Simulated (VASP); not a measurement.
# SrAs2Ru2 (I4/mmm) in VASP: single point with PBEsol

Aim: the single point of SrAs2Ru2 with PBEsol.

All numbers are computed with VASP 6.6.1; they aren't measurements. Logs are shortened: lines on timing, memory, paths and dates and some standing lists are left out, and cuts for length are marked.

## 1. The cell of the first run

It takes space group I4/mmm (No. 139, tetragonal). The conventional cell has a = 4.133 Å, b = 4.133 Å, c = 11.286 Å, α = 90.00°, β = 90.00°, γ = 90.00°. Within 4.4 Å of Sr (site symmetry 4/mmm) lie 10 As at 3.32 to 4.06 Å and 8 Ru at 3.50 Å and 4 Sr at 4.13 Å. As (site symmetry 4mm) has 4 Ru at 2.41 Å and 1 As at 3.17 Å and 4 Sr at 3.32 Å within 3.4 Å. Within 3.2 Å of Ru (site symmetry -4m2) lie 4 As at 2.41 Å and 4 Ru at 2.92 Å.

## 2. Single point, PBEsol

File INCAR:

```
SYSTEM = SrAs2Ru2
  PREC = Accurate
  ENCUT = 520
  EDIFF = 1E-7
  ISMEAR = -1
  SIGMA = 0.1
  LREAL = .False.
  LASPH = .True.
  NELM = 100
  ALGO = Normal
  ISIF = 2
  LWAVE = .False.
  LCHARG = .False.
  GGA = PS
  NBANDS = 32
```

File KPOINTS:

```
Automatic mesh
0
Gamma
  9 9 9
  0.5 0.5 0.5
```

File POSCAR:

```
SrAs2Ru2
1.0
   -2.0664348641      2.0664348641      5.6432147796
    2.0664348641     -2.0664348641      5.6432147796
    2.0664348641      2.0664348641     -5.6432147796
Sr As Ru
1 2 2
Direct
    0.0000000000      0.0000000000      0.0000000000
    0.6404712181      0.6404712181      0.0000000000
    0.3595287819      0.3595287819      0.0000000000
    0.2500000000      0.7500000000      0.5000000000
    0.7500000000      0.2500000000      0.5000000000
```

Potentials or basis: VASP PAW PBE potentials, release 64 (Sr_sv, As, Ru_pv).

Started as:

```
$ cat potpaw_PBE.64/Sr_sv/POTCAR potpaw_PBE.64/As/POTCAR potpaw_PBE.64/Ru_pv/POTCAR > POTCAR
$ mpirun -np 1 vasp_std > vasp.out
```

OUTCAR:

```text
SYSTEM = SrAs2Ru2
   PREC = Accurate
   ENCUT = 520
   EDIFF = 1E-7
   ISMEAR = -1
   LREAL = .False.
   LASPH = .True.
   NELM = 100
   ISIF = 2
   GGA = PS

 ion  position               nearest neighbor table
   1  0.000  0.000  0.000-   2 3.32   2 3.32   2 3.32   3 3.32   2 3.32   3 3.32   3 3.32   3 3.32
                             5 3.50   5 3.50   4 3.50   4 3.50   5 3.50   4 3.50   4 3.50   5 3.50
   2  0.640  0.640  0.000-   4 2.41   5 2.41   4 2.41   5 2.41   1 3.32   1 3.32   1 3.32   1 3.32

   3  0.360  0.360  0.000-   4 2.41   5 2.41   4 2.41   5 2.41   1 3.32   1 3.32   1 3.32   1 3.32

   4  0.250  0.750  0.500-   3 2.41   2 2.41   3 2.41   2 2.41   5 2.92   5 2.92   5 2.92   5 2.92
                             1 3.50   1 3.50   1 3.50   1 3.50
   5  0.750  0.250  0.500-   3 2.41   2 2.41   3 2.41   2 2.41   4 2.92   4 2.92   4 2.92   4 2.92
                             1 3.50   1 3.50   1 3.50   1 3.50

  LATTYP: Found a body centered tetragonal cell.
 ALAT       =     4.1328697282
 C/A-ratio  =     2.7308941006

  Lattice vectors:

 A1 = (  -2.0664348641,   2.0664348641,   5.6432147796)
 A2 = (   2.0664348641,  -2.0664348641,   5.6432147796)
 A3 = (   2.0664348641,   2.0664348641,  -5.6432147796)

Analysis of symmetry for initial positions (statically):
=====================================================================
 Subroutine PRICEL returns:
 Original cell was already a primitive cell.

 Routine SETGRP: Setting up the symmetry group for a
 body centered tetragonal supercell.

 Subroutine GETGRP returns: Found 16 space group operations
 (whereof 16 operations were pure point group operations)
 out of a pool of 16 trial point group operations.

The static configuration has the point symmetry D_4h.

Analysis of symmetry for dynamics (positions and initial velocities):
=====================================================================
 Subroutine PRICEL returns:
 Original cell was already a primitive cell.

 Routine SETGRP: Setting up the symmetry group for a
 body centered tetragonal supercell.

 Subroutine GETGRP returns: Found 16 space group operations
 (whereof 16 operations were pure point group operations)
 out of a pool of 16 trial point group operations.

The dynamic configuration has the point symmetry D_4h.

 Subroutine INISYM returns: Found 16 space group operations
 (whereof 16 operations are pure point group operations),
 and found     1 'primitive' translations

----------------------------------------------------------------------------------------

                                     Primitive cell

  volume of cell :      96.3896

  direct lattice vectors                    reciprocal lattice vectors
    -2.066434864  2.066434864  5.643214780     0.000000000  0.241962623  0.088601979
     2.066434864 -2.066434864  5.643214780     0.241962623  0.000000000  0.088601979
     2.066434864  2.066434864 -5.643214780     0.241962623  0.241962623  0.000000000

  length of vectors
     6.355012128  6.355012128  6.355012128     0.257674643  0.257674643  0.342186823

  position of ions in fractional coordinates (direct lattice)
     0.000000000  0.000000000  0.000000000
     0.640471218  0.640471218  0.000000000
     0.359528782  0.359528782  0.000000000
     0.250000000  0.750000000  0.500000000
     0.750000000  0.250000000  0.500000000

  ion indices of the primitive-cell ions
   primitive index   ion index
                 1           1
                 2           2
                 3           3
                 4           4
                 5           5

----------------------------------------------------------------------------------------

 KPOINTS: Automatic mesh

Automatic generation of k-mesh.
 Grid dimensions read from file:
 generate k-points for:    9    9    9

 Generating k-lattice:

  Cartesian coordinates                     Fractional coordinates (reciprocal lattice)
     0.000000000  0.026884736  0.009844664     0.111111111  0.000000000  0.000000000
     0.026884736  0.000000000  0.009844664     0.000000000  0.111111111  0.000000000
     0.026884736  0.026884736  0.000000000     0.000000000  0.000000000  0.111111111

  Length of vectors
     0.028630516  0.028630516  0.038020758

  Shift w.r.t. Gamma in fractional coordinates (k-lattice)
     0.500000000  0.500000000  0.500000000

 Subroutine IBZKPT returns following result:
 ===========================================

 Found     75 irreducible k-points:

 Following reciprocal coordinates:
            Coordinates               Weight
  0.055556  0.055556  0.055556      8.000000
  0.166667  0.055556  0.055556     16.000000
  0.277778  0.055556  0.055556     16.000000
  0.388889  0.055556  0.055556     16.000000
 -0.055556  0.055556  0.055556      4.000000
  0.166667  0.166667  0.055556      8.000000
[... 16 lines left out ...]
 -0.388889  0.388889  0.055556      8.000000
 -0.277778  0.388889  0.055556     16.000000
 [... further k-points ...]
   k-points           NKPTS =     75   k-points in BZ     NKDIM =     75   number of bands    NBANDS=     32
   number of dos      NEDOS =    301   number of ions     NIONS =      5
   total plane-waves  NPLWV = 110592
   dimension x,y,z NGX =    48 NGY =   48 NGZ =   48
   dimension x,y,z NGXF=    96 NGYF=   96 NGZF=   96
   ions per type =               1   2   2
   NGX,Y,Z   is equivalent  to a cutoff of  12.56, 12.56, 12.56 a.u.
   NGXF,Y,Z  is equivalent  to a cutoff of  25.11, 25.11, 25.11 a.u.
 SYSTEM =  SrAs2Ru2
   PREC   = accura    normal or accurate (medium, high low for compatibility)
   ISTART =      0    job   : 0-new  1-cont  2-samecut
   ICHARG =      2    charge: 1-file 2-atom 10-const
   ISPIN  =      1    spin polarized calculation?
   LNONCOLLINEAR =      F non collinear calculations
   LSORBIT =      F    spin-orbit coupling
   LASPH  =      T    aspherical Exc in radial PAW
   ENCUT  =  520.0 eV  38.22 Ry    6.18 a.u.  11.82 11.82 11.82*2*pi/ulx,y,z
   NELM   =    100;   NELMIN=  2; NELMDL= -5     # of ELM steps
   EDIFF  = 0.1E-06   stopping-criterion for ELM
   LREAL  =      F    real-space projection
   EDIFFG = 0.1E-05   stopping-criterion for IOM
   NSW    =      0    number of steps for IOM
   IBRION =     -1    ionic relax: 0-MD 1-quasi-New 2-CG
   NFREE  =      0    steps in history (QN), initial steepest desc. (CG)
   ISIF   =      2    stress and relaxation
   ISYM   =      2    0-nonsym 1-usesym 2-fastsym
   POTIM  = 0.5000    time-step for ionic-motion
   TEBEG  =    0.0;   TEEND  =   0.0 temperature during run
   PSTRESS=    0.0 pullay stress
   NELECT =      48.0000    total number of electrons
   NUPDOWN=      -1.0000    fix difference up-down
   EMIN   =  10.00;   EMAX   =-10.00  energy-range for DOS
   EFERMI =   0.00;   METHOD = LEGACY
   ISMEAR =    -1;   SIGMA  =   0.10  broadening in eV -4-tet -1-fermi 0-gaus
   EFERMI_NEDOS =   21; number of points for ismear=-14 and -15
   IALGO  =     38    algorithm
   IMIX   =      4    mixing-type and parameters
     AMIX     =   0.40;   BMIX     =  1.00
     AMIX_MAG =   1.60;   BMIX_MAG =  1.00
  volume/ion in A,a.u.               =      19.28       130.09
  Fermi-wavevector in a.u.,A,eV,Ry     =   1.297613  2.452133 22.909488  1.683800
  Thomas-Fermi vector in A             =   2.428994
   LORBIT       =      0    0 simple, 1 ext, 2 COOP (PROOUT), +10 PAW based schemes
   GGA     = PS    functional components
   LHFCALC =     F    Hartree Fock is set to
   AEXX    =    0.0000 exact exchange contribution
   IVDW    =     0    specifies the selected vdW correction
   LEPSILON=     F    determine dielectric tensor
   LRPA    =     F    only Hartree local field effects (RPA)
 non-spin polarized calculation
  energy-cutoff  :      520.00
  volume of cell :       96.39
 maximum number of plane-waves:      2620
   NGX = 23   NGY = 23   NGZ = 23

 number of electron      48.0000000 magnetization

 Free energy of the ion-electron system (eV)
  ---------------------------------------------------
  ext. energy  EPLUGINS =         0.00000000
  ---------------------------------------------------
  free energy    TOTEN  =       -35.74064344 eV

  energy without entropy =      -35.67715569  energy(sigma->0) =      -35.70889956

 E-fermi :   7.1098     XC(G=0): -11.2279

 val. band max:        7.1003188449   @ k =  -0.2778  -0.2778   0.2778
 cond. band min:       7.1480860779   @ k =   0.5000   0.3889   0.0556
 fundamental gap:      0.0477672330
 Fermi energy:         7.1098214645

 k-point     1 :       0.0556    0.0556    0.0556
  band No.  band energies     occupation
      1     -35.4207      2.00000
      2     -35.3861      2.00000
      3     -35.2154      2.00000
      4     -35.1799      2.00000
      5     -35.1481      2.00000
      6     -35.0929      2.00000
[... 24 lines left out ...]
     31      11.9813      0.00000
     32      12.0721      0.00000

 k-point     2 :       0.1667    0.0556    0.0556
  band No.  band energies     occupation
      1     -35.4184      2.00000
      2     -35.3532      2.00000
      3     -35.2514      2.00000
      4     -35.1848      2.00000
      5     -35.1428      2.00000
      6     -35.0979      2.00000
[... 24 lines left out ...]
     31      11.5653      0.00000
     32      12.2400      0.00000

 k-point     3 :       0.2778    0.0556    0.0556
  band No.  band energies     occupation
      1     -35.4024      2.00000
      2     -35.3142      2.00000
      3     -35.2936      2.00000
      4     -35.2041      2.00000
      5     -35.1349      2.00000
      6     -35.1055      2.00000
[... 24 lines left out ...]
     31      11.7786      0.00000
     32      11.9163      0.00000

 k-point     4 :       0.3889    0.0556    0.0556
  band No.  band energies     occupation
      1     -35.3741      2.00000
      2     -35.3363      2.00000
      3     -35.2732      2.00000
      4     -35.2349      2.00000
      5     -35.1252      2.00000
      6     -35.1150      2.00000
[... 24 lines left out ...]
     31      11.6022      0.00000
     32      11.8171      0.00000

 k-point     5 :      -0.0556    0.0556    0.0556
  band No.  band energies     occupation
      1     -35.4100      2.00000
      2     -35.4090      2.00000
      3     -35.1910      2.00000
      4     -35.1900      2.00000
      5     -35.1499      2.00000
      6     -35.0912      2.00000
[... 584 lines left out ...]
     31      12.5911      0.00000
     32      12.9129      0.00000

 k-point    22 :       0.5000    0.3889    0.0556
  band No.  band energies     occupation
      1     -35.4553      2.00000
      2     -35.4485      2.00000
      3     -35.1653      2.00000
      4     -35.1581      2.00000
      5     -35.1207      2.00000
      6     -35.1189      2.00000
[... 24 lines left out ...]
     31      12.9583      0.00000
     32      13.1055      0.00000

 k-point    23 :      -0.3889    0.3889    0.0556
  band No.  band energies     occupation
      1     -35.4438      2.00000
      2     -35.4239      2.00000
      3     -35.1889      2.00000
      4     -35.1684      2.00000
      5     -35.1226      2.00000
      6     -35.1172      2.00000
[... 24 lines left out ...]
     31      12.6211      0.00000
     32      12.7001      0.00000

 k-point    24 :      -0.2778    0.3889    0.0556
  band No.  band energies     occupation
      1     -35.4155      2.00000
      2     -35.3849      2.00000
      3     -35.2263      2.00000
      4     -35.1950      2.00000
      5     -35.1241      2.00000
      6     -35.1159      2.00000
[... 24 lines left out ...]
     31      12.0341      0.00000
     32      12.2338      0.00000

 [... further k-points ...]

------------------------ aborting loop because EDIFF is reached ----------------------------------------

  FORCE on cell =-STRESS in cart. coord.  units (eV):
  Direction    XX          YY          ZZ          XY          YZ          ZX
  --------------------------------------------------------------------------------------
  -------------------------------------------------------------------------------------
  Total        0.5255234      0.5255234     -0.3880333      0.0000000      0.0000000     -0.0000000
  in kB        8.7351958      8.7351958     -6.4498491      0.0000000      0.0000000     -0.0000000
  external PRESSURE =       3.6735142 kB  Pullay stress =       0.0000000 kB

 VOLUME and BASIS-vectors are now :
 -----------------------------------------------------------------------------
  energy-cutoff  :      520.00
  volume of cell :       96.39
      direct lattice vectors                 reciprocal lattice vectors
    -2.066434864  2.066434864  5.643214780     0.000000000  0.241962623  0.088601979
     2.066434864 -2.066434864  5.643214780     0.241962623  0.000000000  0.088601979
     2.066434864  2.066434864 -5.643214780     0.241962623  0.241962623  0.000000000

 POSITION                                       TOTAL-FORCE (eV/Angst)
 -----------------------------------------------------------------------------------
      0.00000      0.00000      0.00000         0.000000      0.000000     -0.000000
      0.00000      0.00000      7.22863         0.000000      0.000000     -0.036418
      0.00000      0.00000      4.05780        -0.000000     -0.000000      0.036418
      2.06643     -0.00000      2.82161         0.000000      0.000000     -0.000000
     -0.00000      2.06643      2.82161         0.000000      0.000000      0.000000
 -----------------------------------------------------------------------------------
    total drift:                                0.000000     -0.000000      0.000000

  FREE ENERGIE OF THE ION-ELECTRON SYSTEM (eV)
  ---------------------------------------------------
  free  energy   TOTEN  =       -35.7406434383 eV

  energy  without entropy=      -35.6771556888  energy(sigma->0) =      -35.70889956
```

It took 4.5 min on 1 thread of Intel Xeon Platinum 8488C (Sapphire Rapids), shared host; peak memory 0.47 GiB.

What came out:

| Quantity | Value |
| --- | --- |
| Free energy | -35.7406 eV |
| Pressure | 0.4 GPa |
| Largest force | 0.036 eV/Å |
| Band gap on the k mesh | zero (bands 24 and 25 overlap by 1.23 eV) |

Forces in eV/Å, atoms in the order of the input:
```
Sr   0.000  0.000  0.000
As   0.000  0.000 -0.036
As   0.000  0.000  0.036
Ru   0.000  0.000  0.000
Ru   0.000  0.000  0.000
```

Stress tensor (GPa, compression positive):
```
 0.87  0.00  0.00
 0.00  0.87  0.00
 0.00  0.00 -0.64
```

Caveat: the PAW data sets were made with another functional, which shifts forces and pressure a little.

The gap in the log of VASP goes by the Fermi energy; the results here count the filled bands.